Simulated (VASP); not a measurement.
# LuSe (Fm-3m) in VASP: notebook, part 2 of 2

VASP 6.6.1. Earlier steps stand in the parts before.

## Step 5: Single point, PBEsol

This run uses another cell than the first one, of 20.57 Å³/atom.

INCAR

```
SYSTEM = LuSe
ALGO     = Normal         ! electronic algorithm
EDIFF    = 1E-7           ! SCF threshold, eV
ENCUT    = 520            ! plane-wave cutoff, eV
GGA      = PS             ! functional
ISIF     = 2              ! what is computed and relaxed
ISMEAR   = -1             ! smearing method
LASPH    = .True.         ! aspherical terms in the spheres
LCHARG   = .False.        ! write CHGCAR
LREAL    = .False.        ! projectors in reciprocal space
LWAVE    = .False.        ! write WAVECAR
NBANDS   = 22             ! bands
NELM     = 60             ! most SCF steps
PREC     = Accurate       ! precision mode
SIGMA    = 0.08           ! smearing width, eV
```

KPOINTS

```
k-points
0
Gamma
  14 14 14
  0 0 0
```

POSCAR

```
LuSe
1.0
    0.0000000000      2.7400451535      2.7400451535
    2.7400451535      0.0000000000      2.7400451535
    2.7400451535      2.7400451535      0.0000000000
Lu Se
1 1
Direct
    0.0000000000      0.0000000000      0.0000000000
    0.5000000000      0.5000000000      0.5000000000
```

Run with:

```bash
$ cat potpaw_PBE.64/Lu/POTCAR potpaw_PBE.64/Se/POTCAR > POTCAR
$ mpirun -np 1 vasp_std > vasp.out
```

Wall time 2.6 min (1 thread of Intel Xeon 8259CL, shared host); peak memory 0.25 GiB.

Results (log left out):

* Free energy: -12.0151 eV
* Pressure: 4.5 GPa
* Band gap on the k mesh: zero (an odd number of electrons rules out a gap without spin polarisation)

Levels at points of the mesh, in eV from the Fermi level:
```
           k point  band 13  band 14  band 15  band 16  band 17  band 18  band 19  band 20
(0.00, 0.00, 0.00)    -2.82    -2.82    -2.82    -0.28    -0.28    -0.28     0.69     0.70
(0.50, 0.00, 0.00)    -5.90    -5.29    -5.29     1.73     2.78     2.87     2.87     5.79
(0.50, 0.50, 0.00)    -5.91    -3.98    -3.98    -2.58     1.40     2.07     4.01     4.01
```

Caveat: the cell stands under pressure; the PAW data sets were made with another functional, which shifts forces and pressure a little; spin-orbit coupling is left out, which moves the levels of the heavy elements.

## Step 6: Single point, PBEsol

This run uses another cell than the first one, of 20.96 Å³/atom.

INCAR

```
SYSTEM = LuSe
ALGO = Normal
EDIFF = 1E-6
ENCUT = 520
GGA = PS
ISIF = 2
ISMEAR = -1
LASPH = .True.
LCHARG = .False.
LREAL = .False.
LWAVE = .False.
NBANDS = 22
NELM = 80
PREC = Accurate
SIGMA = 0.08
```

KPOINTS is that of step 5.

POSCAR

```
LuSe
1.0
    0.0000000000      2.7572071501      2.7572071501
    2.7572071501      0.0000000000      2.7572071501
    2.7572071501      2.7572071501      0.0000000000
Lu Se
1 1
Direct
    0.0000000000      0.0000000000      0.0000000000
    0.5000000000      0.5000000000      0.5000000000
```

Potentials or basis: VASP PAW PBE potentials, release 64 (Lu, Se).

Run with:

```bash
$ cat potpaw_PBE.64/Lu/POTCAR potpaw_PBE.64/Se/POTCAR > POTCAR
$ mpirun -np 1 vasp_std > vasp.out
```

OUTCAR:

```text
SYSTEM = LuSe
   EDIFF = 1E-6
   ENCUT = 520
   GGA = PS
   ISIF = 2
   ISMEAR = -1
   LASPH = .True.
   LREAL = .False.
   NELM = 80
   PREC = Accurate

 ion  position               nearest neighbor table
   1  0.000  0.000  0.000-   2 2.76   2 2.76   2 2.76   2 2.76   2 2.76   2 2.76
   2  0.500  0.500  0.500-   1 2.76   1 2.76   1 2.76   1 2.76   1 2.76   1 2.76

  LATTYP: Found a face centered cubic cell.
 ALAT       =     5.5144143002

  Lattice vectors:

 A1 = (   0.0000000000,   2.7572071501,   2.7572071501)
 A2 = (   2.7572071501,   0.0000000000,   2.7572071501)
 A3 = (   2.7572071501,   2.7572071501,   0.0000000000)

Analysis of symmetry for initial positions (statically):
=====================================================================
 Subroutine PRICEL returns:
 Original cell was already a primitive cell.

 Routine SETGRP: Setting up the symmetry group for a
 face centered cubic supercell.

 Subroutine GETGRP returns: Found 48 space group operations
 (whereof 48 operations were pure point group operations)
 out of a pool of 48 trial point group operations.

The static configuration has the point symmetry O_h .

[... 157 lines left out ...]

  energy without entropy =      -12.01263259  energy(sigma->0) =      -12.02248032

 E-fermi :   5.9523     XC(G=0): -11.4179

 val. band max:        5.9096438379   @ k =   0.2857   0.0714   0.0000
 cond. band min:       5.9569680478   @ k =  -0.1429   0.2143   0.0714
 fundamental gap:      0.0473242099
 Fermi energy:         5.9523361845

 k-point     1 :       0.0000    0.0000    0.0000
  band No.  band energies     occupation
      1     -51.2700      2.00000
      2     -21.9450      2.00000
      3     -21.9450      2.00000
      4     -21.9450      2.00000
      5     -10.0342      2.00000
      6      -0.1972      2.00000
[... 589 lines left out ...]
     21      11.5712      0.00000
     22      13.7731      0.00000

 [... further k-points ...]

------------------------ aborting loop because EDIFF is reached ----------------------------------------

  FORCE on cell =-STRESS in cart. coord.  units (eV):
  Direction    XX          YY          ZZ          XY          YZ          ZX
  --------------------------------------------------------------------------------------
  -------------------------------------------------------------------------------------
  Total        0.6410662      0.6410662      0.6410662      0.0000000     -0.0000000      0.0000000
  in kB       24.5005172     24.5005172     24.5005172      0.0000000     -0.0000000      0.0000000
  external PRESSURE =      24.5005172 kB  Pullay stress =       0.0000000 kB

 VOLUME and BASIS-vectors are now :
 -----------------------------------------------------------------------------
  energy-cutoff  :      520.00
  volume of cell :       41.92
      direct lattice vectors                 reciprocal lattice vectors
     0.000000000  2.757207150  2.757207150    -0.181342922  0.181342922  0.181342922
     2.757207150  0.000000000  2.757207150     0.181342922 -0.181342922  0.181342922
     2.757207150  2.757207150  0.000000000     0.181342922  0.181342922 -0.181342922

 POSITION                                       TOTAL-FORCE (eV/Angst)
 -----------------------------------------------------------------------------------
      0.00000      0.00000      0.00000        -0.000000     -0.000000      0.000000
      2.75721      2.75721      2.75721         0.000000      0.000000     -0.000000
 -----------------------------------------------------------------------------------
    total drift:                               -0.000000      0.000000      0.000000

  FREE ENERGIE OF THE ION-ELECTRON SYSTEM (eV)
  ---------------------------------------------------
  free  energy   TOTEN  =       -12.0323280469 eV

  energy  without entropy=      -12.0126325861  energy(sigma->0) =      -12.02248032
```

OSZICAR:

```text
N       E                     dE             d eps       ncg     rms          rms(c)
DAV:   1     0.148331794721E+03    0.14833E+03   -0.12359E+04  6046   0.446E+03
DAV:   2     0.868750722734E+00   -0.14746E+03   -0.13968E+03  5190   0.498E+02
DAV:   3    -0.117069830441E+02   -0.12576E+02   -0.12333E+02  5322   0.903E+01
DAV:   4    -0.122131734785E+02   -0.50619E+00   -0.50219E+00  6200   0.165E+01
DAV:   5    -0.122281914961E+02   -0.15018E-01   -0.15011E-01  5916   0.275E+00    0.643E+00
DAV:   6    -0.120631315567E+02    0.16506E+00   -0.35731E-01  7486   0.272E+01    0.358E+00
DAV:   7    -0.120352906463E+02    0.27841E-01   -0.15952E-01  7128   0.413E+00    0.924E-01
DAV:   8    -0.120323197278E+02    0.29709E-02   -0.15246E-02  7490   0.262E+00    0.130E-01
DAV:   9    -0.120322835639E+02    0.36164E-04   -0.14163E-03  7374   0.650E-01    0.746E-02
DAV:  10    -0.120323291215E+02   -0.45558E-04   -0.17033E-04  7092   0.192E-01    0.192E-02
DAV:  11    -0.120323279784E+02    0.11430E-05   -0.18651E-05  7512   0.898E-02    0.490E-03
DAV:  12    -0.120323280469E+02   -0.68478E-07   -0.22898E-06  5252   0.134E-02
   1 F= -.12032328E+02 E0= -.12022480E+02  d E =-.196955E-01
```

Run time: 2.5 min. Hardware: 1 thread of Intel Xeon 8259CL, shared host; peak memory 0.26 GiB.

Results:

| Property | Result |
| --- | --- |
| Free energy | -12.0323 eV |
| Pressure | 2.5 GPa |
| Band gap on the k mesh | zero (an odd number of electrons rules out a gap without spin polarisation) |

Levels at points of the mesh, in eV from the Fermi level:
| k point | band 12 | band 13 | band 14 | band 15 | band 16 | band 17 | band 18 | band 19 | band 20 | band 21 |
| --- | --- | --- | --- | --- | --- | --- | --- | --- | --- | --- |
| (0.00, 0.00, 0.00) | -5.95 | -2.85 | -2.85 | -2.85 | -0.26 | -0.26 | -0.26 | 0.53 | 0.70 | 0.70 |
| (0.50, 0.00, 0.00) | -5.95 | -5.95 | -5.24 | -5.24 | 1.68 | 2.72 | 2.81 | 2.81 | 5.70 | 5.70 |
| (0.50, 0.50, 0.00) | -5.98 | -5.95 | -4.00 | -4.00 | -2.52 | 1.29 | 2.03 | 3.93 | 3.93 | 4.44 |

Caveat: the PAW data sets were made with another functional, which shifts forces and pressure a little; spin-orbit coupling is left out, which moves the levels of the heavy elements.

## Step 7: The runs side by side

```tsv
cell	gap on the mesh (eV)	pressure (GPa)
a = 3.768 Å, angles 60.0°, 2 atoms	none	15.7
a = 3.812 Å, angles 60.0°, 2 atoms	none	10.6
a = 3.842 Å, angles 60.0°, 2 atoms	none	7.6
a = 3.875 Å, angles 60.0°, 2 atoms	none	4.5
a = 3.899 Å, angles 60.0°, 2 atoms	none	2.5
```

Alike in all rows: task single point; level PBEsol; potentials or basis VASP PAW PBE potentials, release 64 (Lu, Se); no spin polarisation; k mesh 14 × 14 × 14; cutoff (eV) 520; smearing fermi-dirac 0.08 eV.

Caveats: the PAW data sets were made with another functional, which shifts forces and pressure a little; spin-orbit coupling is left out, which moves the levels of the heavy elements; the cell stands under pressure (at least some runs).

Total energies depend on the potentials used, so only differences within one code and one set of settings carry meaning.

The gap in the log of VASP goes by the Fermi energy; the results here count the filled bands.